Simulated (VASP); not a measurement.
# BaIrO3 (Pm-3m) in VASP: notebook

BaIrO3 is run at these levels: r2SCAN; tasks: single point.

Everything below comes from runs of VASP 6.6.1. Logs are shortened: lines on timing, memory, paths and dates and some standing lists are left out, and cuts for length are marked.

## (1) The cell of the first run

Symmetry: Pm-3m, No. 221, cubic system. Conventional cell: a = 4.065 Å, b = 4.065 Å, c = 4.065 Å, α = 90.00°, β = 90.00°, γ = 90.00°. Ba (site symmetry m-3m) has 12 O at 2.87 Å and 8 Ir at 3.52 Å within 3.8 Å. Ir (site symmetry m-3m) has 6 O at 2.03 Å within 2.7 Å. O (site symmetry 4/mmm) has 2 Ir at 2.03 Å within 2.7 Å.

## (2) Single point, r2SCAN (13.43 Å³/atom)

POSCAR reads:

```
BaIrO3
1.0
    4.0648724161      0.0000000000      0.0000000000
    0.0000000000      4.0648724161      0.0000000000
    0.0000000000      0.0000000000      4.0648724161
Ba Ir O
1 1 3
Direct
    0.5000000000      0.5000000000      0.5000000000
    0.0000000000      0.0000000000      0.0000000000
    0.5000000000      0.0000000000      0.0000000000
    0.0000000000      0.5000000000      0.0000000000
    0.0000000000      0.0000000000      0.5000000000
```

INCAR.step1 reads:

```
SYSTEM = BaIrO3
  PREC = Accurate
  ENCUT = 770
  ISMEAR = 0
  SIGMA = 0.1
  LREAL = .FALSE.
  LASPH = .TRUE.
  NELM = 120
  NBANDS = 30
  GGA = PE
  ALGO = Normal
  EDIFF = 1E-5
  LWAVE = .TRUE.
  LCHARG = .FALSE.
  GGA_COMPAT = .FALSE.
```

INCAR.step2 reads:

```
SYSTEM = BaIrO3
  PREC = Accurate
  ENCUT = 770
  EDIFF = 1E-6
  ISMEAR = 0
  SIGMA = 0.1
  LREAL = .FALSE.
  LASPH = .TRUE.
  NELM = 120
  ALGO = Normal
  ISIF = 2
  LWAVE = .FALSE.
  LCHARG = .FALSE.
  METAGGA = R2SCAN
  LMIXTAU = .TRUE.
  NBANDS = 30
  ISTART = 1
  GGA_COMPAT = .FALSE.
```

KPOINTS reads:

```
regular mesh
0
G
  10 10 10
  0 0 0
```

Potentials or basis: VASP PAW PBE potentials, release 64 (Ba_sv, Ir_sv_GW, O).

The run is started by

```
cat potpaw_PBE.64/Ba_sv/POTCAR potpaw_PBE.64/Ir_sv_GW/POTCAR potpaw_PBE.64/O/POTCAR > POTCAR
cp INCAR.step1 INCAR
mpirun -np 1 vasp_std > vasp.out
cp INCAR.step2 INCAR
mpirun -np 1 vasp_std > vasp.out
```

OUTCAR:

```text
SYSTEM = BaIrO3
   PREC = Accurate
   ENCUT = 770
   EDIFF = 1E-6
   ISMEAR = 0
   LREAL = .FALSE.
   LASPH = .TRUE.
   NELM = 120
   ISIF = 2
   METAGGA = R2SCAN
   ISTART = 1

 ion  position               nearest neighbor table
   1  0.500  0.500  0.500-   3 2.87   4 2.87   5 2.87   3 2.87   4 2.87   3 2.87   5 2.87   3 2.87
                             4 2.87   5 2.87   4 2.87   5 2.87   2 3.52   2 3.52   2 3.52   2 3.52
   2  0.000  0.000  0.000-   3 2.03   4 2.03   5 2.03   5 2.03   4 2.03   3 2.03   1 3.52   1 3.52
                             1 3.52   1 3.52   1 3.52   1 3.52   1 3.52   1 3.52
   3  0.500  0.000  0.000-   2 2.03   2 2.03   1 2.87   1 2.87   1 2.87   1 2.87
   4  0.000  0.500  0.000-   2 2.03   2 2.03   1 2.87   1 2.87   1 2.87   1 2.87
   5  0.000  0.000  0.500-   2 2.03   2 2.03   1 2.87   1 2.87   1 2.87   1 2.87

  LATTYP: Found a simple cubic cell.
 ALAT       =     4.0648724161

  Lattice vectors:

 A1 = (   4.0648724161,   0.0000000000,   0.0000000000)
 A2 = (   0.0000000000,   4.0648724161,   0.0000000000)
 A3 = (   0.0000000000,   0.0000000000,   4.0648724161)

Analysis of symmetry for initial positions (statically):
=====================================================================
 Subroutine PRICEL returns:
 Original cell was already a primitive cell.

 Routine SETGRP: Setting up the symmetry group for a
 simple cubic supercell.

 Subroutine GETGRP returns: Found 48 space group operations
 (whereof 48 operations were pure point group operations)
 out of a pool of 48 trial point group operations.

The static configuration has the point symmetry O_h .

Analysis of symmetry for dynamics (positions and initial velocities):
=====================================================================
 Subroutine PRICEL returns:
 Original cell was already a primitive cell.

 Routine SETGRP: Setting up the symmetry group for a
 simple cubic supercell.

 Subroutine GETGRP returns: Found 48 space group operations
 (whereof 48 operations were pure point group operations)
 out of a pool of 48 trial point group operations.

The dynamic configuration has the point symmetry O_h .

 Subroutine INISYM returns: Found 48 space group operations
 (whereof 48 operations are pure point group operations),
 and found     1 'primitive' translations

----------------------------------------------------------------------------------------

                                     Primitive cell

  volume of cell :      67.1647

  direct lattice vectors                    reciprocal lattice vectors
     4.064872416  0.000000000  0.000000000     0.246010181  0.000000000  0.000000000
     0.000000000  4.064872416  0.000000000     0.000000000  0.246010181  0.000000000
     0.000000000  0.000000000  4.064872416     0.000000000  0.000000000  0.246010181

  length of vectors
     4.064872416  4.064872416  4.064872416     0.246010181  0.246010181  0.246010181

  position of ions in fractional coordinates (direct lattice)
     0.500000000  0.500000000  0.500000000
     0.000000000  0.000000000  0.000000000
     0.500000000  0.000000000  0.000000000
     0.000000000  0.500000000  0.000000000
     0.000000000  0.000000000  0.500000000

  ion indices of the primitive-cell ions
   primitive index   ion index
                 1           1
                 2           2
                 3           3
                 4           4
                 5           5

----------------------------------------------------------------------------------------

 KPOINTS: regular mesh

Automatic generation of k-mesh.
 Grid dimensions read from file:
 generate k-points for:   10   10   10

 Generating k-lattice:

  Cartesian coordinates                     Fractional coordinates (reciprocal lattice)
     0.024601018  0.000000000  0.000000000     0.100000000  0.000000000  0.000000000
     0.000000000  0.024601018  0.000000000     0.000000000  0.100000000  0.000000000
     0.000000000  0.000000000  0.024601018     0.000000000  0.000000000  0.100000000

  Length of vectors
     0.024601018  0.024601018  0.024601018

  Shift w.r.t. Gamma in fractional coordinates (k-lattice)
     0.000000000  0.000000000  0.000000000

 Subroutine IBZKPT returns following result:
 ===========================================

 Found     56 irreducible k-points:

 Following reciprocal coordinates:
            Coordinates               Weight
  0.000000  0.000000  0.000000      1.000000
  0.100000  0.000000  0.000000      6.000000
  0.200000  0.000000  0.000000      6.000000
  0.300000  0.000000  0.000000      6.000000
  0.400000  0.000000  0.000000      6.000000
  0.500000  0.000000  0.000000      3.000000
[... 16 lines left out ...]
  0.200000  0.100000  0.100000     24.000000
  0.300000  0.100000  0.100000     24.000000
 [... further k-points ...]
   k-points           NKPTS =     56   k-points in BZ     NKDIM =     56   number of bands    NBANDS=     30
   number of dos      NEDOS =    301   number of ions     NIONS =      5
   total plane-waves  NPLWV =  64000
   dimension x,y,z NGX =    40 NGY =   40 NGZ =   40
   dimension x,y,z NGXF=    80 NGYF=   80 NGZF=   80
   ions per type =               1   1   3
   NGX,Y,Z   is equivalent  to a cutoff of  16.36, 16.36, 16.36 a.u.
   NGXF,Y,Z  is equivalent  to a cutoff of  32.72, 32.72, 32.72 a.u.
 SYSTEM =  BaIrO3
   PREC   = accura    normal or accurate (medium, high low for compatibility)
   ISTART =      1    job   : 0-new  1-cont  2-samecut
   ICHARG =      0    charge: 1-file 2-atom 10-const
   ISPIN  =      1    spin polarized calculation?
   LNONCOLLINEAR =      F non collinear calculations
   LSORBIT =      F    spin-orbit coupling
   LASPH  =      T    aspherical Exc in radial PAW
   ENCUT  =  770.0 eV  56.59 Ry    7.52 a.u.   9.20  9.20  9.20*2*pi/ulx,y,z
   NELM   =    120;   NELMIN=  2; NELMDL=  0     # of ELM steps
   EDIFF  = 0.1E-05   stopping-criterion for ELM
   LREAL  =      F    real-space projection
   EDIFFG = 0.1E-04   stopping-criterion for IOM
   NSW    =      0    number of steps for IOM
   IBRION =     -1    ionic relax: 0-MD 1-quasi-New 2-CG
   NFREE  =      0    steps in history (QN), initial steepest desc. (CG)
   ISIF   =      2    stress and relaxation
   ISYM   =      2    0-nonsym 1-usesym 2-fastsym
   POTIM  = 0.5000    time-step for ionic-motion
   TEBEG  =    0.0;   TEEND  =   0.0 temperature during run
   PSTRESS=    0.0 pullay stress
   NELECT =      45.0000    total number of electrons
   NUPDOWN=      -1.0000    fix difference up-down
   EMIN   =  10.00;   EMAX   =-10.00  energy-range for DOS
   EFERMI =   0.00;   METHOD = LEGACY
   ISMEAR =     0;   SIGMA  =   0.10  broadening in eV -4-tet -1-fermi 0-gaus
   EFERMI_NEDOS =   21; number of points for ismear=-14 and -15
   IALGO  =     38    algorithm
   IMIX   =      4    mixing-type and parameters
     AMIX     =   0.40;   BMIX     =  1.00
     AMIX_MAG =   1.60;   BMIX_MAG =  1.00
  volume/ion in A,a.u.               =      13.43        90.65
  Fermi-wavevector in a.u.,A,eV,Ry     =   1.432514  2.707058 27.920450  2.052095
  Thomas-Fermi vector in A             =   2.552133
   LORBIT       =      0    0 simple, 1 ext, 2 COOP (PROOUT), +10 PAW based schemes
   METAGGA = R2SCAN    functional components
   LHFCALC =     F    Hartree Fock is set to
   AEXX    =    0.0000 exact exchange contribution
   IVDW    =     0    specifies the selected vdW correction
   LEPSILON=     F    determine dielectric tensor
   LRPA    =     F    only Hartree local field effects (RPA)
 non-spin polarized calculation
 Gauss-broadening in eV      SIGMA  =   0.10
  energy-cutoff  :      770.00
  volume of cell :       67.16
 maximum number of plane-waves:      3282
 NGX is ok and might be reduce to    40
   NGX = 19   NGY = 19   NGZ = 19

 number of electron      45.0000008 magnetization

 Free energy of the ion-electron system (eV)
  ---------------------------------------------------
  ext. energy  EPLUGINS =         0.00000000
  ---------------------------------------------------
  free energy    TOTEN  =      -105.78333795 eV

  energy without entropy =     -105.76688409  energy(sigma->0) =     -105.77511102

 E-fermi :   5.1826     XC(G=0): -12.1702

 val. band max:        5.1741790069   @ k =   0.5000   0.3000   0.1000
 cond. band min:       5.1992523794   @ k =   0.4000   0.4000   0.0000
 fundamental gap:      0.0250733725
 Fermi energy:         5.1826036983

 k-point     1 :       0.0000    0.0000    0.0000
  band No.  band energies     occupation
      1     -90.4596      2.00000
      2     -46.6136      2.00000
      3     -46.6136      2.00000
      4     -46.6135      2.00000
      5     -21.9911      2.00000
      6     -14.9314      2.00000
[... 22 lines left out ...]
     29      12.6207      0.00000
     30      12.6208      0.00000

 k-point     2 :       0.1000    0.0000    0.0000
  band No.  band energies     occupation
      1     -90.4596      2.00000
      2     -46.6143      2.00000
      3     -46.6136      2.00000
      4     -46.6135      2.00000
      5     -21.9811      2.00000
      6     -14.9247      2.00000
[... 22 lines left out ...]
     29      12.5821      0.00000
     30      12.7192      0.00000

 k-point     3 :       0.2000    0.0000    0.0000
  band No.  band energies     occupation
      1     -90.4596      2.00000
      2     -46.6162      2.00000
      3     -46.6135      2.00000
      4     -46.6134      2.00000
      5     -21.9547      2.00000
      6     -14.9281      2.00000
[... 22 lines left out ...]
     29      12.4822      0.00000
     30      12.9646      0.00000

 k-point     4 :       0.3000    0.0000    0.0000
  band No.  band energies     occupation
      1     -90.4596      2.00000
      2     -46.6185      2.00000
      3     -46.6134      2.00000
      4     -46.6133      2.00000
      5     -21.9215      2.00000
      6     -14.9661      2.00000
[... 616 lines left out ...]
     29      12.7311      0.00000
     30      12.8097      0.00000

 k-point    23 :       0.2000    0.1000    0.1000
  band No.  band energies     occupation
      1     -90.4596      2.00000
      2     -46.6161      2.00000
      3     -46.6142      2.00000
      4     -46.6141      2.00000
      5     -21.9372      2.00000
      6     -14.8785      2.00000
[... 22 lines left out ...]
     29      12.7100      0.00000
     30      12.9942      0.00000

 k-point    24 :       0.3000    0.1000    0.1000
  band No.  band energies     occupation
      1     -90.4596      2.00000
      2     -46.6185      2.00000
      3     -46.6141      2.00000
      4     -46.6140      2.00000
      5     -21.9060      2.00000
      6     -14.8922      2.00000
[... 22 lines left out ...]
     29      12.6731      0.00000
     30      13.1589      0.00000

 [... further k-points ...]

------------------------ aborting loop because EDIFF is reached ----------------------------------------

  FORCE on cell =-STRESS in cart. coord.  units (eV):
  Direction    XX          YY          ZZ          XY          YZ          ZX
  --------------------------------------------------------------------------------------
  -------------------------------------------------------------------------------------
  Total       -1.6379907     -1.6379907     -1.6379907     -0.0000000      0.0000000      0.0000000
  in kB      -39.0734047    -39.0734047    -39.0734047     -0.0000000      0.0000000      0.0000000
  external PRESSURE =     -39.0734047 kB  Pullay stress =       0.0000000 kB

 VOLUME and BASIS-vectors are now :
 -----------------------------------------------------------------------------
  energy-cutoff  :      770.00
  volume of cell :       67.16
      direct lattice vectors                 reciprocal lattice vectors
     4.064872416  0.000000000  0.000000000     0.246010181  0.000000000  0.000000000
     0.000000000  4.064872416  0.000000000     0.000000000  0.246010181  0.000000000
     0.000000000  0.000000000  4.064872416     0.000000000  0.000000000  0.246010181

 POSITION                                       TOTAL-FORCE (eV/Angst)
 -----------------------------------------------------------------------------------
      2.03244      2.03244      2.03244         0.000000      0.000000      0.000000
      0.00000      0.00000      0.00000         0.000000      0.000000      0.000000
      2.03244      0.00000      0.00000         0.000000      0.000000      0.000000
      0.00000      2.03244      0.00000         0.000000      0.000000      0.000000
      0.00000      0.00000      2.03244         0.000000      0.000000      0.000000
 -----------------------------------------------------------------------------------
    total drift:                               -0.000000      0.000000     -0.000000

  FREE ENERGIE OF THE ION-ELECTRON SYSTEM (eV)
  ---------------------------------------------------
  free  energy   TOTEN  =      -105.7833379503 eV

  energy  without entropy=     -105.7668840881  energy(sigma->0) =     -105.77511102
```

It took 6.6 min on 1 thread of AMD EPYC 9R45 (Zen 5), shared host; peak memory 0.39 GiB.

Results:

- Free energy: -105.7833 eV
- Pressure: -3.9 GPa
- Band gap on the k mesh: zero (an odd number of electrons rules out a gap without spin polarisation)

Levels at points of the mesh, in eV from the Fermi level:
```csv
k point,band 19,band 20,band 21,band 22,band 23,band 24,band 25,band 26,band 27,band 28
"(0.00, 0.00, 0.00)",-2.94,-2.94,-2.27,-2.27,-2.27,-0.15,-0.15,3.94,3.94,4.91
"(0.50, 0.00, 0.00)",-3.10,-2.88,-2.88,-0.14,-0.13,-0.13,2.48,5.81,6.36,7.04
"(0.50, 0.50, 0.00)",-2.80,-1.96,-0.24,-0.24,0.21,0.98,5.94,6.55,6.93,8.64
"(0.50, 0.50, 0.50)",-1.88,-1.88,0.65,0.65,0.65,5.40,5.40,5.40,5.94,5.94
```

Caveat: the cell stands under tension; the PAW data sets were made with another functional, which shifts forces and pressure a little; spin-orbit coupling is left out, which moves the levels of the heavy elements; an odd number of electrons without spin polarisation forces a metal; a magnetic or distorted state may lie lower.

## (3) Single point, r2SCAN (13.82 Å³/atom)

This run uses another cell than the first one, of 13.82 Å³/atom.

Edit POSCAR of step 2 so:

```diff
@@ -2,5 +2,5 @@
 1.0
-    4.0648724161      0.0000000000      0.0000000000
-    0.0000000000      4.0648724161      0.0000000000
-    0.0000000000      0.0000000000      4.0648724161
+    4.1039601256      0.0000000000      0.0000000000
+    0.0000000000      4.1039601256      0.0000000000
+    0.0000000000      0.0000000000      4.1039601256
 Ba Ir O
```

INCAR.step1 reads:

```
SYSTEM = BaIrO3
ALGO = Normal ; EDIFF = 1E-5
ENCUT = 770 ; GGA = PE
GGA_COMPAT = .False. ; ISMEAR = 0
LASPH = .True. ; LCHARG = .False.
LREAL = .False. ; LWAVE = .True.
NBANDS = 30 ; NELM = 120
PREC = Accurate ; SIGMA = 0.1
```

INCAR.step2 reads:

```
SYSTEM = BaIrO3
ALGO = Normal ; EDIFF = 1E-6
ENCUT = 770 ; GGA_COMPAT = .False.
ISIF = 2 ; ISMEAR = 0
ISTART = 1 ; LASPH = .True.
LCHARG = .False. ; LMIXTAU = .True.
LREAL = .False. ; LWAVE = .False.
METAGGA = R2SCAN ; NBANDS = 30
NELM = 120 ; PREC = Accurate
SIGMA = 0.1
```

KPOINTS reads:

```
k-points
0
Gamma
  10 10 10
  0 0 0
```

Potentials or basis: VASP PAW PBE potentials, release 64 (Ba_sv, Ir_sv_GW, O).

The run is started by

```
cat potpaw_PBE.64/Ba_sv/POTCAR potpaw_PBE.64/Ir_sv_GW/POTCAR potpaw_PBE.64/O/POTCAR > POTCAR
cp INCAR.step1 INCAR
mpirun -np 1 vasp_std > vasp.out
cp INCAR.step2 INCAR
mpirun -np 1 vasp_std > vasp.out
```

Run time: 8.5 min. Hardware: 1 thread of Intel Xeon Platinum 8488C (Sapphire Rapids), shared host; peak memory 0.43 GiB.

Results (log left out):

- Free energy: -105.7098 eV
- Pressure: -8.4 GPa
- Band gap on the k mesh: zero (an odd number of electrons rules out a gap without spin polarisation)

Levels at points of the mesh, in eV from the Fermi level:
```
           k point  band 19  band 20  band 21  band 22  band 23  band 24  band 25  band 26  band 27  band 28
(0.00, 0.00, 0.00)    -2.77    -2.77    -2.15    -2.15    -2.15    -0.21    -0.21     4.03     4.03     4.67
(0.50, 0.00, 0.00)    -2.98    -2.73    -2.73    -0.20    -0.11    -0.11     2.32     5.81     6.31     7.04
(0.50, 0.50, 0.00)    -2.69    -1.83    -0.22    -0.22     0.20     0.87     5.71     6.50     6.89     8.54
(0.50, 0.50, 0.50)    -1.76    -1.76     0.61     0.61     0.61     5.40     5.40     5.40     5.71     5.71
```

Caveat: the cell stands under tension; the PAW data sets were made with another functional, which shifts forces and pressure a little; spin-orbit coupling is left out, which moves the levels of the heavy elements; an odd number of electrons without spin polarisation forces a metal; a magnetic or distorted state may lie lower.

[end of part 1 of 2]

The gap in the log of VASP goes by the Fermi energy; the results here count the filled bands.